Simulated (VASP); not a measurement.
# TiPb3 under several levels and settings, part 2 of 4

How do the results for TiPb3 move with the method? The cell is invented: it takes the structure of COD entry 1537623, Pb (space group 194 there), with some of its atoms replaced by other elements, volume scaled by an estimate. It may not be a known or stable phase. Left out of this account: 1 further run (bands with r2SCAN + SOC: it ended without a result to show).

VASP 6.6.1, plane waves and PAW; the level of theory is named at each step.

So far, pressure (GPa): step 2 (relaxation of the start cell) -0.0204.

## Step 3: Second relaxation

Level of this step: PBE; plane waves and PAW (Pb_d, Ti_sv); invented cell (VASP).

The basis stayed that of the start cell while the cell moved. A rerun from the cell reached resets it; the error of the finite cutoff stays.

The input, INCAR:

```
SYSTEM = TiPb3
PREC = Accurate
ENCUT = 400
EDIFF = 1E-06
NELM = 100
ISMEAR = -1
SIGMA = 0.05
LREAL = .FALSE.
ALGO = Normal
GGA = PE
LORBIT = 11
LWAVE = .FALSE.
LCHARG = .FALSE.
KPAR = 2
IBRION = 2
NSW = 60
ISIF = 3
EDIFFG = -0.01
```

The input, POSCAR:

```
TiPb3
1.0
    3.3967984255     -0.0000000048      0.0000000000
   -1.6983997230      2.9417141268      0.0000000000
    0.0000000000      0.0000000000     10.7615851698
Pb Ti
3 1
Direct
    0.0000000000      0.0000000000      0.0000000000
    0.3333333300      0.6666666700      0.7195089383
    0.3333333300      0.6666666700      0.2804910617
    0.0000000000      0.0000000000      0.5000000000
```

The input, KPOINTS:

```
Automatic mesh
0
Gamma
7 7 2
0 0 0
```

The projector-augmented-wave data sets are Pb_d and Ti_sv (PBE family, release 64).

Run with:

```console
> mpirun -np 2 vasp_std
```

Log:

```text
[... set-up lines as in an earlier step ...]
 entering main loop
       N       E                     dE             d eps       ncg     rms          rms(c)
DAV:   1     0.616726428614E+03    0.61673E+03   -0.23717E+04  1024   0.176E+03
DAV:   2     0.408553679221E+02   -0.57587E+03   -0.56991E+03  1048   0.510E+02
DAV:   3    -0.153078485965E+02   -0.56163E+02   -0.55705E+02  1512   0.194E+02
DAV:   4    -0.192263322762E+02   -0.39185E+01   -0.39044E+01  1584   0.452E+01
DAV:   5    -0.194734554176E+02   -0.24712E+00   -0.24711E+00  1472   0.680E+00    0.812E+00
DAV:   6    -0.200207340115E+02   -0.54728E+00   -0.35868E+01  1464   0.215E+01    0.111E+01
DAV:   7    -0.179165295547E+02    0.21042E+01   -0.20668E+01  1456   0.189E+01    0.223E+00
DAV:   8    -0.178498305254E+02    0.66699E-01   -0.10010E+00  1152   0.580E+00    0.802E-01
DAV:   9    -0.178511755601E+02   -0.13450E-02   -0.25291E-01  1600   0.243E+00    0.962E-01
DAV:  10    -0.178430252668E+02    0.81503E-02   -0.12725E-01  1288   0.169E+00    0.231E-01
DAV:  11    -0.178421053349E+02    0.91993E-03   -0.94466E-03  1304   0.490E-01    0.543E-02
DAV:  12    -0.178421449858E+02   -0.39651E-04   -0.55138E-04  1416   0.133E-01    0.491E-02
DAV:  13    -0.178421217860E+02    0.23200E-04   -0.10918E-04  1376   0.592E-02    0.150E-02
DAV:  14    -0.178421207940E+02    0.99203E-06   -0.68414E-06  1168   0.151E-02
   1 F= -.17842121E+02 E0= -.17823018E+02  d E =-.178421E+02
 curvature:   0.00 expect dE= 0.000E+00 dE for cont linesearch  0.000E+00
 trial: gam= 0.00000 g(F)=  0.689E-05 g(S)=  0.492E-04 ort = 0.000E+00 (trialstep = 0.100E+01)
 search vector abs. value=  0.561E-04
 reached required accuracy - stopping structural energy minimisation
```

Elapsed: 7.8 s, on 2 MPI ranks of Intel Xeon 6975P-C (Granite Rapids), shared host; peak memory 0.39 GiB; 15 s of CPU time.

From OUTCAR (step 3):

```text
  LATTYP: Found a hexagonal cell.
 ALAT       =     3.3967984255
 C/A-ratio  =     3.1681553692

The static configuration has the point symmetry D_3h.

 Found     16 irreducible k-points:

   ENCUT  =  400.0 eV  29.40 Ry    5.42 a.u.   5.54  5.54 17.55*2*pi/ulx,y,z

   NELECT =      54.0000    total number of electrons

 E-fermi :   7.4980

 k-point     1 :       0.0000    0.0000    0.0000
  band No.  band energies     occupation
    ...
     21      -3.0725      2.00000
     22      -2.3065      2.00000
     23       3.9070      2.00000
     24       3.9681      2.00000
     25       7.3577      1.88602
     26       8.0271      0.00005
     27       8.0271      0.00005
     28       8.7080      0.00000
     29       8.7080      0.00000
     30      10.1442      0.00000
    ...

 k-point     2 :       0.1429    0.0000    0.0000
  band No.  band energies     occupation
    ...
     21      -2.7247      2.00000
     22      -1.9603      2.00000
     23       4.2875      2.00000
     24       4.3191      2.00000
     25       7.5033      0.94765
     26       7.7366      0.01680
     27       8.2415      0.00000
     28       8.4567      0.00000
     29       8.6041      0.00000
     30      10.4106      0.00000
    ...

  Total        0.0369936      0.0369936      0.0366561     -0.0000000     -0.0000000      0.0000000
  in kB        0.5511765      0.5511766      0.5461479     -0.0000001     -0.0000000      0.0000000
  external PRESSURE =       0.5495003 kB  Pullay stress =       0.0000000 kB

  energy-cutoff  :      400.00
  volume of cell :      107.53
      direct lattice vectors                 reciprocal lattice vectors
     3.396798426 -0.000000005  0.000000000     0.294394861  0.169968980  0.000000000
    -1.698399723  2.941714127  0.000000000     0.000000000  0.339937859  0.000000000
     0.000000000  0.000000000 10.761585170     0.000000000  0.000000000  0.092923113

 POSITION                                       TOTAL-FORCE (eV/Angst)
 -----------------------------------------------------------------------------------
      0.00000      0.00000      0.00000        -0.000000     -0.000000      0.000000
     -0.00000      1.96114      7.74306         0.000000      0.000000     -0.008450
     -0.00000      1.96114      3.01853         0.000000      0.000000      0.008450
      0.00000      0.00000      5.38079        -0.000000      0.000000      0.000000
 -----------------------------------------------------------------------------------
    total drift:                                0.000025     -0.000013     -0.000000

  FREE ENERGIE OF THE ION-ELECTRON SYSTEM (eV)
  ---------------------------------------------------
  free  energy   TOTEN  =       -17.8421207940 eV

  energy  without entropy=      -17.8039148146  energy(sigma->0) =      -17.82301780

 total charge
# of ion       s       p       d       tot
------------------------------------------
    1        1.416   0.704   9.818  11.938
    2        1.343   0.886   9.811  12.039
    3        1.343   0.886   9.811  12.039
    4        2.163   6.054   1.855  10.072
--------------------------------------------------
tot          6.266   8.529  31.294  46.089

[... 4 parts as in an earlier step ...]

[... 7 further parts left out ...]
```

Little changed from the start: no atom moved by 0.005 Å and no cell edge by 0.1 %.

Numbers from this step:

```yaml
pressure: 0.05495 GPa
scf_cycles_over_all_ionic_steps: 14
```

It ends with a largest force of 0.008 eV/Å and a pressure of 0.05 GPa. The volume moved by under 0.01 %: the run met its threshold at the first step.

## Step 4: Reference run

A single point writes out density, ELF and potential.

INCAR: that of step 3 with these lines changed.

```diff
@@ -12,7 +12,5 @@
 LWAVE = .FALSE.
-LCHARG = .FALSE.
-KPAR = 2
-IBRION = 2
-NSW = 60
-ISIF = 3
-EDIFFG = -0.01
+LCHARG = .TRUE.
+ISIF = 2
+LELF = .TRUE.
+LVHAR = .TRUE.
```

POSCAR is that of step 3.

KPOINTS is that of step 3.

Run with:

```console
> mpirun -np 2 vasp_std
```

Log:

```text
[banner, memory and clock lines left out]
running    2 mpi-ranks, on    1 nodes
 distrk:  each k-point on    2 cores,    1 groups
 distr:  one band on    1 cores,    2 groups

 POSCAR found type information on POSCAR PbTi
 POSCAR found :  2 types and       4 ions
 LDA part: xc-table for (Slater+PW92), standard interpolation
 POSCAR, INCAR and KPOINTS ok, starting setup
 FFT: planning ... GRIDC
 FFT: planning ... GRID_SOFT
 FFT: planning ... GRID
 WAVECAR not read
 entering main loop
       N       E                     dE             d eps       ncg     rms          rms(c)
DAV:   1     0.616726428615E+03    0.61673E+03   -0.23717E+04  1024   0.176E+03
DAV:   2     0.408553679225E+02   -0.57587E+03   -0.56991E+03  1048   0.510E+02
DAV:   3    -0.153078485968E+02   -0.56163E+02   -0.55705E+02  1512   0.194E+02
DAV:   4    -0.192263322757E+02   -0.39185E+01   -0.39044E+01  1584   0.452E+01
DAV:   5    -0.194734554177E+02   -0.24712E+00   -0.24711E+00  1472   0.680E+00    0.812E+00
DAV:   6    -0.200207340123E+02   -0.54728E+00   -0.35868E+01  1464   0.215E+01    0.111E+01
DAV:   7    -0.179165295553E+02    0.21042E+01   -0.20668E+01  1456   0.189E+01    0.223E+00
DAV:   8    -0.178498305253E+02    0.66699E-01   -0.10010E+00  1152   0.580E+00    0.802E-01
DAV:   9    -0.178511755607E+02   -0.13450E-02   -0.25291E-01  1600   0.243E+00    0.962E-01
[... 1 cycle as in an earlier step ...]
DAV:  11    -0.178421053348E+02    0.91993E-03   -0.94466E-03  1304   0.490E-01    0.543E-02
DAV:  12    -0.178421449849E+02   -0.39650E-04   -0.55138E-04  1416   0.133E-01    0.491E-02
DAV:  13    -0.178421217861E+02    0.23199E-04   -0.10918E-04  1376   0.592E-02    0.150E-02
DAV:  14    -0.178421207932E+02    0.99298E-06   -0.68414E-06  1168   0.151E-02
   1 F= -.17842121E+02 E0= -.17823018E+02  d E =-.382060E-01
```

The job ended after 8.4 s (2 MPI ranks; peak memory 0.31 GiB).

Parts of OUTCAR (step 4):

```text
The static configuration has the point symmetry D_3h.

 Found     16 irreducible k-points:

   NELECT =      54.0000    total number of electrons

 E-fermi :   7.4980

  Total        0.0369936      0.0369936      0.0366561     -0.0000000      0.0000000      0.0000000
  in kB        0.5511760      0.5511761      0.5461476     -0.0000001      0.0000000      0.0000000
  external PRESSURE =       0.5494999 kB  Pullay stress =       0.0000000 kB

 POSITION                                       TOTAL-FORCE (eV/Angst)
 -----------------------------------------------------------------------------------
      0.00000      0.00000      0.00000        -0.000000      0.000000      0.000000
     -0.00000      1.96114      7.74306        -0.000000     -0.000000     -0.008450
     -0.00000      1.96114      3.01853         0.000000     -0.000000      0.008450
      0.00000      0.00000      5.38079         0.000000      0.000000      0.000000
 -----------------------------------------------------------------------------------
    total drift:                                0.000025     -0.000013     -0.000000

  FREE ENERGIE OF THE ION-ELECTRON SYSTEM (eV)
  ---------------------------------------------------
  free  energy   TOTEN  =       -17.8421207932 eV

  energy  without entropy=      -17.8039148138  energy(sigma->0) =      -17.82301780

[... 16 parts as in an earlier step ...]
```

This step gave:

```yaml
scf_cycles: 14
```

Valence density in the ac plane at fractional y = 0.000, with atoms of Pb and Ti within 0.2 Å of it. It is the smooth field of the valence electrons, not physical close to the nuclei.

Ten steps, logarithmic in the rise over the least value, from '0' (0 e/Å³) to '9' (13 e/Å³), each cell a mean:
```
88765321001235678
65542110000112455
22111000000001112
00000000000000000
00000011111100000
00001122332211000
00011223333221100
00011122332211100
00001111111111000
32211000000001122
77642100000012467
99864210000124689
98763110000113678
55421100000011245
11111111111111111
00011112222111100
00011223333221100
00011223333221100
00000112222110000
00000000110000000
10000000000000000
43321100000011233
77654210000124567
88765321001235678
```
Columns run along a (3.4 Å), rows up along c (10.8 Å). Atoms in or near the plane, at fractional coordinates: Pb at (0.00, 0.00), Ti at (0.00, 0.50).

Electrostatic potential energy in the ac plane at fractional y = 0.000, with atoms of Pb and Ti within 0.2 Å of it. With pseudopotentials it is smooth inside the atoms' cores, unlike the true potential.

Values in eV, 24 rows by 14 columns, each cell a mean:
```
-68 -67 -61 -40 -15  -3  -1   0  -1  -4 -19 -44 -63 -68
-46 -40 -28 -14  -4  -1   1   1   1  -1  -5 -16 -30 -42
 -7  -6  -3  -1   0   2   2   2   2   1   0  -2  -4  -6
  1   1   1   1   2   2   2   2   2   2   2   1   1   1
  2   2   2   1   0  -1  -2  -2  -1  -1   0   1   2   2
  2   2   1  -1  -2  -5  -9 -11  -9  -4  -2   0   1   2
  2   2   0  -1  -4 -10 -17 -19 -16  -9  -3  -1   1   2
  2   1   1  -1  -2  -6  -9 -11  -9  -5  -2  -1   1   1
  0   0   0   0  -1  -1  -1  -2  -1  -1   0   0   0   0
-11  -9  -6  -3  -1   0   1   1   1   0  -1  -3  -6 -10
-47 -42 -31 -16  -4  -1   1   2   1  -1  -6 -18 -33 -44
-67 -63 -51 -32 -10  -2   1   1   0  -3 -14 -35 -54 -64
-62 -57 -45 -26  -8  -1   1   2   1  -2 -11 -29 -48 -59
-30 -26 -17  -8  -2   0   1   2   1   0  -3  -9 -19 -27
 -4  -3  -2  -1   0   0   0   0   0   0   0  -1  -2  -3
  1   1   1   0  -1  -2  -4  -4  -3  -2  -1   0   1   1
  2   2   0  -1  -3  -9 -14 -16 -14  -7  -3  -1   1   2
  2   2   0  -1  -3  -9 -15 -17 -14  -7  -3  -1   1   2
  2   2   1   0  -1  -3  -5  -5  -4  -2  -1   0   1   2
  2   2   2   2   1   1   0   0   0   1   1   2   2   2
 -1  -1   0   1   1   2   2   2   2   2   1   1   0  -1
-19 -16 -10  -5  -1   1   2   2   2   0  -2  -5 -11 -17
-62 -58 -46 -26  -8  -2   0   1   0  -3 -11 -29 -48 -59
-68 -68 -66 -48 -19  -4  -1   0  -1  -6 -24 -52 -67 -68
```
Columns run along a (3.4 Å; values clipped at the 3rd and 97th percentile), rows up along c (10.8 Å). Atoms in or near the plane, at fractional coordinates: Pb at (0.00, 0.00), Ti at (0.00, 0.50).

ELF in the ac plane at fractional y = 0.000, with atoms of Pb and Ti within 0.2 Å of it. It is the smooth field of the valence electrons, not physical close to the nuclei.

Ten even steps from '_' (0.10) to '@' (0.94), each cell a mean:
```
____..--====::::....::::====--..__
----====--::::........::::--====--
::::::::......________......::::::
__________......::::......________
______....::::--------::::....____
........::::----====----::::......
......::::::--========--::::::....
::::::::::::------------::::::::::
......::::::::::::::::::::::::....
....______..::::----::::..______..
**++--..______::----::______..--++
@@@@%%==::____..----..____::==%%@@
@@%%**--..____..----..____..--**%%
----..______..::----::..______..--
________..::::--------::::..______
::::::::::::::::----::::::::::::::
::::::::::::----====----::::::::::
......::::::--========--::::::....
____....::::------------::::....__
________....::::----::::....______
........____............____......
--------::......____......::------
..::--====--::........::--====--::
==..__::====--::....::--====::__..
```
Columns run along a (3.4 Å), rows up along c (10.8 Å). Atoms in or near the plane, at fractional coordinates: Pb at (0.00, 0.00), Ti at (0.00, 0.50).

In this run the pressure is 0.05 GPa, small enough to go on.

## Step 5: Total energy, forces and stress (r2SCAN, cell compressed), changed input

This step: r2SCAN, spin-polarised from a ferromagnetic start; plane waves and PAW (Pb_d, Ti_sv); invented cell (VASP 6.6.1).

This run is made with a changed input; what comes of it follows.

The input, INCAR:

```
SYSTEM = TiPb3
PREC = Accurate
ENCUT = 400
EDIFF = 1E-06
NELM = 3
ISMEAR = -1
SIGMA = 0.02
LREAL = .FALSE.
ALGO = Normal
METAGGA = R2SCAN
LASPH = .TRUE.
ISPIN = 2
MAGMOM = 0 0 0 1
LMAXMIX = 4
LORBIT = 11
LWAVE = .FALSE.
LCHARG = .FALSE.
KPAR = 2
ISIF = 2
```

The input, POSCAR:

```
TiPb3
1.0
    3.3036881936     -0.0000000047      0.0000000000
   -1.6518445930      2.8610782897      0.0000000000
    0.0000000000      0.0000000000     10.4665974886
Pb Ti
3 1
Direct
    0.0000000000      0.0000000000      0.0000000000
    0.3333333300      0.6666666700      0.7195089383
    0.3333333300      0.6666666700      0.2804910617
    0.0000000000      0.0000000000      0.5000000000
```

KPOINTS is that of step 4.

Run with:

```console
> mpirun -np 2 vasp_std
```

Log:

```text
[banner, memory and clock lines left out]
running    2 mpi-ranks, on    1 nodes
[...]
|                                                                             |
|               ----> ADVICE to this user running VASP <----                  |
|                                                                             |
|     You enforced a specific xc type in the INCAR file but a different       |
|     [... a line on the potential file left out ...]
|     I HOPE YOU KNOW WHAT YOU ARE DOING!                                     |
|                                                                             |

 LDA part: xc-table for (None), standard interpolation
 POSCAR, INCAR and KPOINTS ok, starting setup
[...]
entering main loop
       N       E                     dE             d eps       ncg     rms          rms(c)
DAV:   1     0.474892306693E+03    0.47489E+03   -0.23781E+04  2112   0.177E+03
DAV:   2    -0.130008203429E+03   -0.60490E+03   -0.59774E+03  2131   0.521E+02
DAV:   3    -0.190500221962E+03   -0.60492E+02   -0.59757E+02  3072   0.204E+02
|                                                                             |
|           W    W    AA    RRRRR   N    N  II  N    N   GGGG   !!!           |
|           W    W   A  A   R    R  NN   N  II  NN   N  G    G  !!!           |
|           W    W  A    A  R    R  N N  N  II  N N  N  G       !!!           |
|           W WW W  AAAAAA  RRRRR   N  N N  II  N  N N  G  GGG   !            |
|           WW  WW  A    A  R   R   N   NN  II  N   NN  G    G                |
|           W    W  A    A  R    R  N    N  II  N    N   GGGG   !!!           |
|                                                                             |
|     The electronic self-consistency was not achieved in the given           |
|     number of steps (NELM). The forces and other quantities evaluated       |
|     might not be reliable so examine the results carefully. If you find     |
|     spurious results, we suggest increasing NELM, if you were close to      |
|     convergence or switching to a different ALGO or adjusting the           |
|     density mixing parameters otherwise.                                    |
|                                                                             |

   1 F= -.19050022E+03 E0= -.19049786E+03  d E =-.471491E-02  mag=     0.6555
```

The job ended after 15 s (2 MPI ranks; peak memory 0.48 GiB).

OUTCAR, selected parts (step 5):

```text
 spin component 1
 k-point     1 :       0.0000    0.0000    0.0000
  band No.  band energies     occupation
    ...
     21      -3.4134      1.00000
     22      -1.9584      1.00000
     23       4.0729      1.00000
     24       4.8926      1.00000
     25       8.3947      1.00000
     26       9.4208      0.00000
     27       9.4516      0.00000
     28      10.4874      0.00000
     29      10.5259      0.00000
     30      11.2063      0.00000
    ...

 k-point     2 :       0.1429   -0.0000    0.0000
  band No.  band energies     occupation
    ...
     21      -3.0280      1.00000
     22      -1.5790      1.00000
     23       4.4790      1.00000
     24       5.3222      1.00000
     25       8.6339      0.67292
     26       8.9094      0.00000
     27       9.7282      0.00000
     28      10.0074      0.00000
     29      10.3574      0.00000
     30      11.7858      0.00000
    ...

  Total       -9.1591649     -9.1591674     -8.3763468      0.0000016      0.0000000      0.0000000
  in kB     -148.3310755   -148.3311155   -135.6534724      0.0000259      0.0000000      0.0000000
  external PRESSURE =    -144.1052211 kB  Pullay stress =       0.0000000 kB

 POSITION                                       TOTAL-FORCE (eV/Angst)
 -----------------------------------------------------------------------------------
      0.00000      0.00000      0.00000        -0.000000      0.000000      0.000000
     -0.00000      1.90739      7.53081         0.000000     -0.000000      2.205574
     -0.00000      1.90739      2.93579         0.000000     -0.000000     -2.205574
      0.00000      0.00000      5.23330        -0.000000     -0.000000      0.000000
 -----------------------------------------------------------------------------------
    total drift:                                0.000009     -0.000006      0.000000

  FREE ENERGIE OF THE ION-ELECTRON SYSTEM (eV)
  ---------------------------------------------------
  free  energy   TOTEN  =      -190.5002219617 eV

  energy  without entropy=     -190.4955070523  energy(sigma->0) =     -190.49786451

 magnetization (x)
# of ion       s       p       d       tot
------------------------------------------
    1        0.003  -0.024  -0.001  -0.022
    2       -0.007  -0.018   0.000  -0.025
    3       -0.007  -0.018   0.000  -0.025
    4       -0.002   0.003   0.234   0.235
--------------------------------------------------
tot         -0.013  -0.058   0.234   0.164

[... 2 parts as in an earlier step ...]

[... 22 further parts left out ...]
[key lines of the parts left out:]
E-fermi :   8.6484
```

The electronic loop ended without reaching EDIFF, so its numbers are not used.

The fault in the input: too few electronic steps (NELM = "3"). Raise NELM, or leave it at its default of 60.

(Part 2 of 4 ends here.)

[Lines on the potential files, build, host, timing and source positions are cut from VASP's logs without a mark.]

[Logs are printed without paths, hosts, clocks, repeated set-up lines and the standing remarks that a program may print on its own settings, such as how far it seeks lower states.]

[Hosts, paths, dates, database ids (printed as entryN), source tags and the programs' standing remarks are cut or masked in the printed files.]

[A measured line is paired with the nearest computed mode of its activity, which favours agreement.]

[In band tables of VASP the shares of atoms and orbitals are scaled to a sum of 1 inside the atoms' spheres.]
